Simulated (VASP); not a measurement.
# Sn2Pt (Fm-3m) in VASP: a series of runs, part 3 of 3

VASP 6.6.1. Earlier steps stand in the parts before.

### 5 Single point, r2SCAN+D4

This run uses another cell than the first one, of 23.28 Å³/atom, 1.082 times its volume.

POSCAR reads:

```
Sn2Pt
1.0
    0.0000000000      3.2686248562      3.2686248562
    3.2686248562      0.0000000000      3.2686248562
    3.2686248562      3.2686248562      0.0000000000
Sn Pt
2 1
Direct
    0.2500000000      0.2500000000      0.2500000000
    0.7500000000      0.7500000000      0.7500000000
    0.0000000000      0.0000000000      0.0000000000
```

INCAR.step1 reads:

```
ALGO = Normal ; EDIFF = 1E-5
ENCUT = 550 ; GGA = PE
GGA_COMPAT = F ; ISMEAR = 1
LASPH = T ; LCHARG = F
LREAL = F ; LWAVE = T
NBANDS = 26 ; NELM = 120
PREC = Accurate ; SIGMA = 0.1
```

INCAR.step2 reads:

```
ALGO = Normal ; EDIFF = 1E-6
ENCUT = 550 ; GGA_COMPAT = F
ISIF = 2 ; ISMEAR = 1
ISTART = 1 ; IVDW = 13
LASPH = T ; LCHARG = T
LELF = T ; LMIXTAU = T
LREAL = F ; LVHAR = T
LWAVE = F ; METAGGA = R2SCAN
NBANDS = 26 ; NELM = 120
PREC = Accurate ; SIGMA = 0.1
VDW_A1 = 0.51559235 ; VDW_A2 = 5.77342911
VDW_S6 = 1.0 ; VDW_S8 = 0.6018749
```

KPOINTS reads:

```
k-points
0
Gamma
  6 6 6
```

Potentials or basis: VASP PAW PBE potentials, release 64 (Sn_d, Pt).

On the command line:

```bash
$ cat potpaw_PBE.64/Sn_d/POTCAR potpaw_PBE.64/Pt/POTCAR > POTCAR
$ cp INCAR.step1 INCAR
$ mpirun -np 1 vasp_std > vasp.out
$ cp INCAR.step2 INCAR
$ mpirun -np 1 vasp_std > vasp.out
```

OUTCAR:

```text
EDIFF = 1E-6
   ENCUT = 550
   ISIF = 2
   ISMEAR = 1
   ISTART = 1
   IVDW = 13
   LASPH = T
   LREAL = F
   METAGGA = R2SCAN
   NELM = 120
   PREC = Accurate

 ion  position               nearest neighbor table
   1  0.250  0.250  0.250-   3 2.83   3 2.83   3 2.83   3 2.83   2 3.27   2 3.27   2 3.27   2 3.27
                             2 3.27   2 3.27
   2  0.750  0.750  0.750-   3 2.83   3 2.83   3 2.83   3 2.83   1 3.27   1 3.27   1 3.27   1 3.27
                             1 3.27   1 3.27
   3  0.000  0.000  0.000-   2 2.83   2 2.83   2 2.83   1 2.83   1 2.83   1 2.83   2 2.83   1 2.83

  LATTYP: Found a face centered cubic cell.
 ALAT       =     6.5372497124

  Lattice vectors:

 A1 = (   0.0000000000,   3.2686248562,   3.2686248562)
 A2 = (   3.2686248562,   0.0000000000,   3.2686248562)
 A3 = (   3.2686248562,   3.2686248562,   0.0000000000)

Analysis of symmetry for initial positions (statically):
=====================================================================
 Subroutine PRICEL returns:
 Original cell was already a primitive cell.

 Routine SETGRP: Setting up the symmetry group for a
 face centered cubic supercell.

 Subroutine GETGRP returns: Found 48 space group operations
 (whereof 48 operations were pure point group operations)
 out of a pool of 48 trial point group operations.

The static configuration has the point symmetry O_h .

Analysis of symmetry for dynamics (positions and initial velocities):
=====================================================================
 Subroutine PRICEL returns:
 Original cell was already a primitive cell.

 Routine SETGRP: Setting up the symmetry group for a
 face centered cubic supercell.

 Subroutine GETGRP returns: Found 48 space group operations
 (whereof 48 operations were pure point group operations)
[... 109 lines left out ...]
   EFERMI =   0.00;   METHOD = LEGACY
   ISMEAR =     1;   SIGMA  =   0.10  broadening in eV -4-tet -1-fermi 0-gaus
   EFERMI_NEDOS =   21; number of points for ismear=-14 and -15
   IALGO  =     38    algorithm
   IMIX   =      4    mixing-type and parameters
     AMIX     =   0.40;   BMIX     =  1.00
     AMIX_MAG =   1.60;   BMIX_MAG =  1.00
  volume/ion in A,a.u.               =      23.28       157.11
  Fermi-wavevector in a.u.,A,eV,Ry     =   1.336475  2.525572 24.302269  1.786166
  Thomas-Fermi vector in A             =   2.465099
   LORBIT       =      0    0 simple, 1 ext, 2 COOP (PROOUT), +10 PAW based schemes
   METAGGA = R2SCAN    functional components
   LHFCALC =     F    Hartree Fock is set to
   AEXX    =    0.0000 exact exchange contribution
   IVDW    =    13    specifies the selected vdW correction
   LEPSILON=     F    determine dielectric tensor
   LRPA    =     F    only Hartree local field effects (RPA)
 non-spin polarized calculation
 Methfessel and Paxton  Order N= 1 SIGMA  =   0.10
  energy-cutoff  :      550.00
  volume of cell :       69.84
 maximum number of plane-waves:      2085
   NGX = 17   NGY = 17   NGZ = 17

 number of electron      37.9999986 magnetization

 Free energy of the ion-electron system (eV)
  ---------------------------------------------------
  ext. energy  EPLUGINS =         0.00000000
  ---------------------------------------------------
  free energy    TOTEN  =      -102.24115025 eV

  energy without entropy =     -102.23723564  energy(sigma->0) =     -102.23984538

 E-fermi :   8.7562     XC(G=0): -11.7859

 val. band max:        8.7343611377   @ k =   0.3333   0.0000   0.0000
 cond. band min:       8.8291795878   @ k =   0.3333   0.1667   0.0000
 fundamental gap:      0.0948184501
 Fermi energy:         8.7561863044

 k-point     1 :       0.0000    0.0000    0.0000
  band No.  band energies     occupation
      1     -13.7880      2.00000
      2     -13.7880      2.00000
      3     -13.6963      2.00000
      4     -13.6963      2.00000
      5     -13.6963      2.00000
      6     -13.5649      2.00000
[... 453 lines left out ...]
     25      17.1013      0.00000
     26      18.7401      0.00000

------------------------ aborting loop because EDIFF is reached ----------------------------------------

  DFT-D4 for vdW energy calculation

  Edisp (eV):   -0.49304

  FORCE on cell =-STRESS in cart. coord.  units (eV):
  Direction    XX          YY          ZZ          XY          YZ          ZX
  --------------------------------------------------------------------------------------
  -------------------------------------------------------------------------------------
  Total      -1.45312    -1.45312    -1.45312     0.00000    -0.00000     0.00000
  in kB     -33.33395   -33.33395   -33.33395     0.00000    -0.00000     0.00000
  external pressure =      -33.33 kB  Pullay stress =        0.00 kB

 VOLUME and BASIS-vectors are now :
 -----------------------------------------------------------------------------
  energy-cutoff  :      550.00
  volume of cell :       69.84
      direct lattice vectors                 reciprocal lattice vectors
     0.000000000  3.268624856  3.268624856    -0.152969528  0.152969528  0.152969528
     3.268624856  0.000000000  3.268624856     0.152969528 -0.152969528  0.152969528
     3.268624856  3.268624856  0.000000000     0.152969528  0.152969528 -0.152969528

 POSITION                                       TOTAL-FORCE (eV/Angst)
 -----------------------------------------------------------------------------------
      1.63431      1.63431      1.63431         0.000000      0.000000      0.000000
      4.90294      4.90294      4.90294        -0.000000     -0.000000     -0.000000
      0.00000      0.00000      0.00000         0.000000     -0.000000     -0.000000
 -----------------------------------------------------------------------------------
    total drift:                                0.000000      0.000000      0.000000

  FREE ENERGIE OF THE ION-ELECTRON SYSTEM (eV)
  ---------------------------------------------------
  free  energy   TOTEN  =      -102.7341902646 eV

  energy  without entropy=     -102.7302756501  energy(sigma->0) =     -102.73288539
```

OSZICAR.step1:

```text
N       E                     dE             d eps       ncg     rms          rms(c)
DAV:   1     0.347556914725E+03    0.34756E+03   -0.19692E+04   856   0.226E+03
DAV:   2     0.255311632228E+02   -0.32203E+03   -0.31238E+03   856   0.525E+02
DAV:   3    -0.139556923783E+02   -0.39487E+02   -0.38560E+02   928   0.158E+02
DAV:   4    -0.153968702850E+02   -0.14412E+01   -0.14351E+01   992   0.320E+01
DAV:   5    -0.154397421498E+02   -0.42872E-01   -0.42859E-01  1134   0.549E+00    0.716E+00
DAV:   6    -0.151907920739E+02    0.24895E+00   -0.13903E+00   892   0.740E+00    0.353E+00
DAV:   7    -0.150918991078E+02    0.98893E-01   -0.23874E-01  1018   0.408E+00    0.226E+00
DAV:   8    -0.150670038886E+02    0.24895E-01   -0.63915E-02  1028   0.200E+00    0.274E-01
DAV:   9    -0.150664611482E+02    0.54274E-03   -0.59178E-03  1120   0.793E-01    0.196E-01
DAV:  10    -0.150669444839E+02   -0.48334E-03   -0.15286E-03   880   0.351E-01    0.422E-02
DAV:  11    -0.150670270684E+02   -0.82584E-04   -0.23402E-04   910   0.116E-01    0.218E-02
DAV:  12    -0.150670223453E+02    0.47230E-05   -0.67202E-05   794   0.658E-02
   1 F= -.15067022E+02 E0= -.15066719E+02  d E =-.910382E-03
```

Wall time 1.8 min (1 thread of Intel Xeon 6975P-C (Granite Rapids), shared host); peak memory 0.23 GiB.

What came out:

```
Free energy                : -102.7342 eV
Pressure                   : -3.3 GPa
Band gap on the k mesh     : zero (band 19 reaches 11.21 eV, above the bottom of band 20 at 7.91 eV)
Dispersion energy per atom : -0.164 eV
```

Caveat: the PAW data sets were made with another functional, which shifts forces and pressure a little; spin-orbit coupling is left out, which moves the levels of the heavy elements; pairwise dispersion overbinds metals, which lowers pressure and volume.

### 6 Single point, r2SCAN+D4

This run uses another cell than the first one, of 23.87 Å³/atom, 1.110 times its volume.

POSCAR reads:

```
Sn2Pt
1.0
    0.0000000000      3.2959786372      3.2959786372
    3.2959786372      0.0000000000      3.2959786372
    3.2959786372      3.2959786372      0.0000000000
Sn Pt
2 1
Direct
    0.2500000000      0.2500000000      0.2500000000
    0.7500000000      0.7500000000      0.7500000000
    0.0000000000      0.0000000000      0.0000000000
```

INCAR.step1 reads:

```
SYSTEM = Sn2Pt
  PREC = Accurate
  ENCUT = 550
  ISMEAR = 1
  SIGMA = 0.1
  LREAL = .FALSE.
  LASPH = .TRUE.
  NELM = 120
  NBANDS = 26
  GGA = PE
  ALGO = Normal
  EDIFF = 1E-5
  LWAVE = .TRUE.
  LCHARG = .FALSE.
  GGA_COMPAT = .FALSE.
```

INCAR.step2 reads:

```
SYSTEM = Sn2Pt
  PREC = Accurate
  ENCUT = 550
  EDIFF = 1E-6
  ISMEAR = 1
  SIGMA = 0.1
  LREAL = .FALSE.
  LASPH = .TRUE.
  NELM = 120
  ALGO = Normal
  ISIF = 2
  LWAVE = .FALSE.
  LCHARG = .FALSE.
  METAGGA = R2SCAN
  LMIXTAU = .TRUE.
  IVDW = 13
  VDW_S6 = 1.0
  VDW_S8 = 0.6018749
  VDW_A1 = 0.51559235
  VDW_A2 = 5.77342911
  NBANDS = 26
  ISTART = 1
  GGA_COMPAT = .FALSE.
```

KPOINTS reads:

```
regular mesh
0
G
  6 6 6
  0 0 0
```

Potentials or basis: VASP PAW PBE potentials, release 64 (Sn_d, Pt).

On the command line:

```bash
$ cat potpaw_PBE.64/Sn_d/POTCAR potpaw_PBE.64/Pt/POTCAR > POTCAR
$ cp INCAR.step1 INCAR
$ mpirun -np 1 vasp_std > vasp.out
$ cp INCAR.step2 INCAR
$ mpirun -np 1 vasp_std > vasp.out
```

Run time: 1.9 min. Hardware: 1 thread of Intel Xeon 6975P-C (Granite Rapids), shared host; peak memory 0.23 GiB.

Results (log left out):

```yaml
Free_energy: -102.6886 eV
Pressure: -5.1 GPa
Band_gap_on_the_k_mesh: zero (band 19 reaches 10.81 eV, above the bottom of band 20 at 7.51 eV)
Dispersion_energy_per_atom: -0.161 eV
```

Levels at points of the mesh, in eV from the Fermi level:
| k point | band 15 | band 16 | band 17 | band 18 | band 19 | band 20 | band 21 | band 22 | band 23 | band 24 |
| --- | --- | --- | --- | --- | --- | --- | --- | --- | --- | --- |
| (0.00, 0.00, 0.00) | -3.46 | -3.46 | -3.00 | 2.42 | 2.42 | 2.42 | 2.78 | 2.78 | 2.78 | 4.38 |
| (0.50, 0.00, 0.00) | -3.91 | -3.40 | -3.40 | -0.56 | -0.56 | 0.86 | 0.98 | 2.84 | 2.84 | 7.98 |
| (0.50, 0.50, 0.00) | -3.72 | -3.37 | -3.33 | -3.19 | -3.19 | -0.60 | 2.32 | 7.12 | 7.12 | 7.55 |

Caveat: the PAW data sets were made with another functional, which shifts forces and pressure a little; spin-orbit coupling is left out, which moves the levels of the heavy elements; pairwise dispersion overbinds metals, which lowers pressure and volume.

### 7 The runs side by side

| cell | gap on the mesh (eV) | pressure (GPa) |
| --- | --- | --- |
| a = 4.502 Å, angles 60.0°, 3 atoms | none | 4.5 |
| a = 4.543 Å, angles 60.0°, 3 atoms | none | 1.2 |
| a = 4.583 Å, angles 60.0°, 3 atoms | none | -1.4 |
| a = 4.623 Å, angles 60.0°, 3 atoms | none | -3.3 |
| a = 4.661 Å, angles 60.0°, 3 atoms | none | -5.1 |

Alike in all rows: task single point; level r2SCAN+D4; potentials or basis VASP PAW PBE potentials, release 64 (Sn_d, Pt); no spin polarisation; k mesh 6 × 6 × 6; cutoff (eV) 550; smearing methfessel-paxton 0.1 eV.

Caveats: the PAW data sets were made with another functional, which shifts forces and pressure a little; spin-orbit coupling is left out, which moves the levels of the heavy elements; pairwise dispersion overbinds metals, which lowers pressure and volume.

Total energies depend on the potentials used, so only differences within one code and one set of settings carry meaning.
